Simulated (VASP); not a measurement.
# MnAl12 (Im-3) in VASP: notebook, part 2 of 2

VASP 6.6.1. The steps go on from the part before.

### 4 Relaxation of the atoms, PBEsol (16.20 Å³/atom)

This run uses another cell than the first one, of 16.20 Å³/atom.

INCAR

```
PREC = Accurate
ENCUT = 520
EDIFF = 1E-7
ISMEAR = 0
SIGMA = 0.1
LREAL = F
LASPH = T
NELM = 60
ALGO = Fast
ISIF = 2
LWAVE = F
LCHARG = F
GGA = PS
IBRION = 2
NSW = 50
EDIFFG = -0.01
KPAR = 4
```

KPOINTS

```
Automatic mesh
0
Gamma
  8 8 8
```

POSCAR

```
MnAl12
1.0
   -3.7477273664      3.7477273664      3.7477273664
    3.7477273664     -3.7477273664      3.7477273664
    3.7477273664      3.7477273664     -3.7477273664
Mn Al
1 12
Direct
    0.0000000000      0.0000000000      0.0000000000
    0.3048089287      0.1196587317      0.8148498030
    0.6951910713      0.8803412683      0.1851501970
    0.6951910713      0.5100408743      0.8148498030
    0.3048089287      0.4899591257      0.1851501970
    0.1196587317      0.8148498030      0.3048089287
    0.8803412683      0.1851501970      0.6951910713
    0.5100408743      0.8148498030      0.6951910713
    0.4899591257      0.1851501970      0.3048089287
    0.8148498030      0.3048089287      0.1196587317
    0.1851501970      0.6951910713      0.8803412683
    0.8148498030      0.6951910713      0.5100408743
    0.1851501970      0.3048089287      0.4899591257
```

Potentials or basis: VASP PAW PBE potentials, release 64 (Mn_pv, Al).

The run is started by

```bash
$ cat potpaw_PBE.64/Mn_pv/POTCAR potpaw_PBE.64/Al/POTCAR > POTCAR
$ mpirun -np 4 vasp_std > vasp.out
```

OUTCAR:

```text
PREC = Accurate
   ENCUT = 520
   EDIFF = 1E-7
   ISMEAR = 0
   LREAL = F
   LASPH = T
   NELM = 60
   ISIF = 2
   GGA = PS
   IBRION = 2
   NSW = 50
   EDIFFG = -0.01

 ion  position               nearest neighbor table
   1  0.000  0.000  0.000-   4 2.67   5 2.67   8 2.67   9 2.67  12 2.67  13 2.67   2 2.67   3 2.67
                            10 2.67  11 2.67   6 2.67   7 2.67
   2  0.305  0.120  0.815-   1 2.67   5 2.78  10 2.78   8 2.78  13 2.78   6 2.78  12 2.82   7 2.82
                             9 2.82  11 2.82   4 2.93
   3  0.695  0.880  0.185-   1 2.67   4 2.78   7 2.78   9 2.78  12 2.78  11 2.78  13 2.82   8 2.82
                             6 2.82  10 2.82   5 2.93
   4  0.695  0.510  0.815-   1 2.67   3 2.78   7 2.78  10 2.78   9 2.78  13 2.78  11 2.82  12 2.82
                             8 2.82   6 2.82   2 2.93
   5  0.305  0.490  0.185-   1 2.67   2 2.78  12 2.78   8 2.78   6 2.78  11 2.78   9 2.82  10 2.82
                             7 2.82  13 2.82   3 2.93
   6  0.120  0.815  0.305-   1 2.67   9 2.78  10 2.78   2 2.78  12 2.78   5 2.78  11 2.82   4 2.82
                            13 2.82   3 2.82   8 2.93
   7  0.880  0.185  0.695-   1 2.67   8 2.78  11 2.78   4 2.78  13 2.78   3 2.78  10 2.82  12 2.82
                             2 2.82   5 2.82   9 2.93
   8  0.510  0.815  0.695-   1 2.67   7 2.78   2 2.78  11 2.78   5 2.78  13 2.78  10 2.82  12 2.82
                             4 2.82   3 2.82   6 2.93
   9  0.490  0.185  0.305-   1 2.67   6 2.78  12 2.78   3 2.78   4 2.78  10 2.78  11 2.82   5 2.82
                             2 2.82  13 2.82   7 2.93
  10  0.815  0.305  0.120-   1 2.67  13 2.78   6 2.78   9 2.78   4 2.78   2 2.78   8 2.82   7 2.82
                             5 2.82   3 2.82  12 2.93
  11  0.185  0.695  0.880-   1 2.67  12 2.78   7 2.78   8 2.78   3 2.78   5 2.78   6 2.82   9 2.82
                             2 2.82   4 2.82  13 2.93
  12  0.815  0.695  0.510-   1 2.67  11 2.78   6 2.78   3 2.78   9 2.78   5 2.78   2 2.82   4 2.82
                             7 2.82   8 2.82  10 2.93
  13  0.185  0.305  0.490-   1 2.67  10 2.78   4 2.78   2 2.78   7 2.78   8 2.78   3 2.82   5 2.82
                             9 2.82   6 2.82  11 2.93

  LATTYP: Found a body centered cubic cell.
 ALAT       =     7.4954547328

  Lattice vectors:

 A1 = (  -3.7477273664,   3.7477273664,   3.7477273664)
 A2 = (   3.7477273664,  -3.7477273664,   3.7477273664)
 A3 = (   3.7477273664,   3.7477273664,  -3.7477273664)
[... 184 lines left out ...]
  energy-cutoff  :      520.00
  volume of cell :      210.55
 maximum number of plane-waves:      5721
   NGX = 25   NGY = 25   NGZ = 25

--------------------------------------- Ionic step        1  -------------------------------------------

 number of electron      49.0000017 magnetization

 Free energy of the ion-electron system (eV)
  ---------------------------------------------------
  ext. energy  EPLUGINS =         0.00000000
  ---------------------------------------------------
  free energy    TOTEN  =       -59.98294279 eV

  energy without entropy =      -59.96530448  energy(sigma->0) =      -59.97412364

------------------------ aborting loop because EDIFF is reached ----------------------------------------

  FORCE on cell =-STRESS in cart. coord.  units (eV):
  Direction    XX          YY          ZZ          XY          YZ          ZX
  --------------------------------------------------------------------------------------
  -------------------------------------------------------------------------------------
  Total       -3.5221798     -3.5221798     -3.5221798      0.0000000      0.0000000     -0.0000000
  in kB      -26.8014412    -26.8014412    -26.8014412      0.0000000      0.0000000     -0.0000000
  external PRESSURE =     -26.8014412 kB  Pullay stress =       0.0000000 kB
[... 222 lines left out ...]
--------------------------------------- Ionic step        6  -------------------------------------------

 number of electron      49.0000018 magnetization

 Free energy of the ion-electron system (eV)
  ---------------------------------------------------
  ext. energy  EPLUGINS =         0.00000000
  ---------------------------------------------------
  free energy    TOTEN  =       -59.98473113 eV

  energy without entropy =      -59.96697284  energy(sigma->0) =      -59.97585198

 E-fermi :   7.7820     XC(G=0): -10.4024

 val. band max:        7.7622315190   @ k =   0.3750   0.1250   0.1250
 cond. band min:       7.7838137419   @ k =   0.5000   0.5000   0.2500
 fundamental gap:      0.0215822229
 Fermi energy:         7.7820308830

 k-point     1 :       0.0000    0.0000    0.0000
  band No.  band energies     occupation
      1     -39.6513      2.00000
      2     -39.6513      2.00000
      3     -39.6513      2.00000
      4      -3.0493      2.00000
      5       1.5739      2.00000
      6       1.5739      2.00000
[... 805 lines left out ...]
     30       9.1651      0.00000
     31       9.6334      0.00000

 [... further k-points ...]

------------------------ aborting loop because EDIFF is reached ----------------------------------------

  FORCE on cell =-STRESS in cart. coord.  units (eV):
  Direction    XX          YY          ZZ          XY          YZ          ZX
  --------------------------------------------------------------------------------------
  -------------------------------------------------------------------------------------
  Total       -3.3908424     -3.3908424     -3.3908424     -0.0000000      0.0000000     -0.0000000
  in kB      -25.8020507    -25.8020507    -25.8020507     -0.0000000      0.0000000     -0.0000000
  external PRESSURE =     -25.8020507 kB  Pullay stress =       0.0000000 kB
[... 28 lines left out ...]
  FREE ENERGIE OF THE ION-ELECTRON SYSTEM (eV)
  ---------------------------------------------------
  free  energy   TOTEN  =       -59.9847311252 eV

  energy  without entropy=      -59.9669728417  energy(sigma->0) =      -59.97585198

 reached required accuracy - stopping structural energy minimisation
```

OSZICAR:

```text
N       E                     dE             d eps       ncg     rms          rms(c)
DAV:   1     0.155679838095E+03    0.15568E+03   -0.20361E+04  2450   0.133E+03
DAV:   2    -0.461128272088E+02   -0.20179E+03   -0.19185E+03  2284   0.236E+02
DAV:   3    -0.626033631482E+02   -0.16491E+02   -0.15301E+02  2912   0.549E+01
[... 61 lines left out ...]
RMM:   2    -0.599847723048E+02   -0.42934E-04   -0.17621E-04  2190   0.822E-02    0.777E-02
RMM:   3    -0.599847307180E+02    0.41587E-04   -0.63751E-05  2202   0.588E-02    0.658E-03
RMM:   4    -0.599847310540E+02   -0.33603E-06   -0.13979E-05  2201   0.161E-02    0.588E-03
RMM:   5    -0.599847310367E+02    0.17338E-07   -0.19151E-06  2191   0.955E-03    0.263E-03
RMM:   6    -0.599847311252E+02   -0.88532E-07   -0.46362E-07  1631   0.355E-03
   6 F= -.59984731E+02 E0= -.59975852E+02  d E =-.430314E-03
```

CONTCAR:

```text
MnAl12
   1.00000000000000
    -3.7477273663999999    3.7477273663999999    3.7477273663999999
     3.7477273663999999   -3.7477273663999999    3.7477273663999999
     3.7477273663999999    3.7477273663999999   -3.7477273663999999
  Mn              Al
     1    12
Direct
     1.0000000000000000    1.0000000000000000    1.0000000000000000
     0.3039704603390415    0.1183419131898049    0.8143714528507635
     0.6960295396609585    0.8816580868101951    0.1856285471492365
     0.6960295396609585    0.5104009925117219    0.8143714528507635
     0.3039704603390415    0.4895990074882781    0.1856285471492365
     0.1183419131898049    0.8143714528507635    0.3039704603390415
     0.8816580868101951    0.1856285471492365    0.6960295396609585
     0.5104009925117219    0.8143714528507635    0.6960295396609585
     0.4895990074882781    0.1856285471492365    0.3039704603390415
     0.8143714528507635    0.3039704603390415    0.1183419131898049
     0.1856285471492365    0.6960295396609585    0.8816580868101951
     0.8143714528507635    0.6960295396609585    0.5104009925117219
     0.1856285471492365    0.3039704603390415    0.4895990074882781

  0.00000000E+00  0.00000000E+00  0.00000000E+00
  0.00000000E+00  0.00000000E+00  0.00000000E+00
  0.00000000E+00  0.00000000E+00  0.00000000E+00
  0.00000000E+00  0.00000000E+00  0.00000000E+00
  0.00000000E+00  0.00000000E+00  0.00000000E+00
  0.00000000E+00  0.00000000E+00  0.00000000E+00
  0.00000000E+00  0.00000000E+00  0.00000000E+00
  0.00000000E+00  0.00000000E+00  0.00000000E+00
  0.00000000E+00  0.00000000E+00  0.00000000E+00
  0.00000000E+00  0.00000000E+00  0.00000000E+00
  0.00000000E+00  0.00000000E+00  0.00000000E+00
  0.00000000E+00  0.00000000E+00  0.00000000E+00
  0.00000000E+00  0.00000000E+00  0.00000000E+00
```

Run time: 8.9 min. Hardware: 4 MPI ranks of Oxide Virtual Turin-like, shared host; peak memory 0.43 GiB.

Results:

* Free energy: -59.9847 eV
* Energy gained by relaxing: 0.1 meV/atom
* Ionic steps: 6
* Pressure after relaxing: -2.6 GPa
* Largest force after relaxing: 0.004 eV/Å
* Band gap on the k mesh: zero (an odd number of electrons rules out a gap without spin polarisation)

Forces on the atoms (eV/Å):
```
Mn   0.000  0.000  0.000
Al  -0.004  0.000  0.000
Al   0.004  0.000  0.000
Al  -0.004  0.000  0.000
Al   0.004  0.000  0.000
Al   0.000  0.000 -0.004
Al   0.000  0.000  0.004
Al   0.000  0.000 -0.004
Al   0.000  0.000  0.004
Al   0.000 -0.004  0.000
Al   0.000  0.004  0.000
Al   0.000 -0.004  0.000
Al   0.000  0.004  0.000
```

Step by step:
```csv
step,energy change (eV),largest force (eV/Å),pressure (GPa)
1,0.0000,0.0417,-2.68
2,-0.0008,0.0273,-2.65
3,-0.0013,0.0199,-2.62
4,-0.0014,0.0224,-2.63
5,-0.0017,0.0123,-2.59
6,-0.0018,0.0038,-2.58
```

Final structure:
```cif
data_structure
_symmetry_space_group_name_H-M 'P 1'
_symmetry_Int_Tables_number 1
_cell_length_a 6.4913
_cell_length_b 6.4913
_cell_length_c 6.4913
_cell_angle_alpha 109.471
_cell_angle_beta 109.471
_cell_angle_gamma 109.471
_cell_volume 210.55
loop_
_atom_site_label
_atom_site_type_symbol
_atom_site_fract_x
_atom_site_fract_y
_atom_site_fract_z
_atom_site_occupancy
Mn1 Mn 0.00000 0.00000 0.00000 1
Al1 Al 0.30397 0.11834 0.81437 1
Al2 Al 0.69603 0.88166 0.18563 1
Al3 Al 0.69603 0.51040 0.81437 1
Al4 Al 0.30397 0.48960 0.18563 1
Al5 Al 0.11834 0.81437 0.30397 1
Al6 Al 0.88166 0.18563 0.69603 1
Al7 Al 0.51040 0.81437 0.69603 1
Al8 Al 0.48960 0.18563 0.30397 1
Al9 Al 0.81437 0.30397 0.11834 1
Al10 Al 0.18563 0.69603 0.88166 1
Al11 Al 0.81437 0.69603 0.51040 1
Al12 Al 0.18563 0.30397 0.48960 1
```

Levels at points of the mesh, in eV from the Fermi level:
```
           k point  band 22  band 23  band 24  band 25  band 26  band 27
(0.00, 0.00, 0.00)    -0.85    -0.85    -0.85     0.25     1.20     1.20
(0.50, 0.00, 0.00)    -1.33    -0.60    -0.34    -0.34     0.29     0.37
(0.50, 0.50, 0.50)    -0.95     1.35     1.35     1.35     1.50     1.50
```

Caveat: the PAW data sets were made with another functional, which shifts forces and pressure a little; the run has no spin polarisation. Spin polarisation is off, so any magnetic state and its effect on volume and gap are missing.

### 5 The runs side by side

| task | cell | cutoff (eV) | gap on the mesh (eV) | pressure (GPa) |
| --- | --- | --- | --- | --- |
| relaxation of cell and atoms | relaxed from a = 6.412 Å, angles 109.5°, 13 atoms, atomic positions A | 600 | none | 0.0 |
| relaxation of the atoms | atoms relaxed from a = 6.296 Å, angles 109.5°, 13 atoms, atomic positions B | 520 | none | 6.9 |
| relaxation of the atoms | atoms relaxed from a = 6.491 Å, angles 109.5°, 13 atoms, atomic positions A | 520 | none | -2.6 |

Alike in all rows: level PBEsol; potentials or basis VASP PAW PBE potentials, release 64 (Mn_pv, Al); no spin polarisation; k mesh 8 × 8 × 8; smearing gaussian 0.1 eV.

Caveats: the PAW data sets were made with another functional, which shifts forces and pressure a little; the run has no spin polarisation.

Absolute energies hang on the potentials; compare differences alone.

The gap in the log of VASP goes by the Fermi energy; the results here count the filled bands.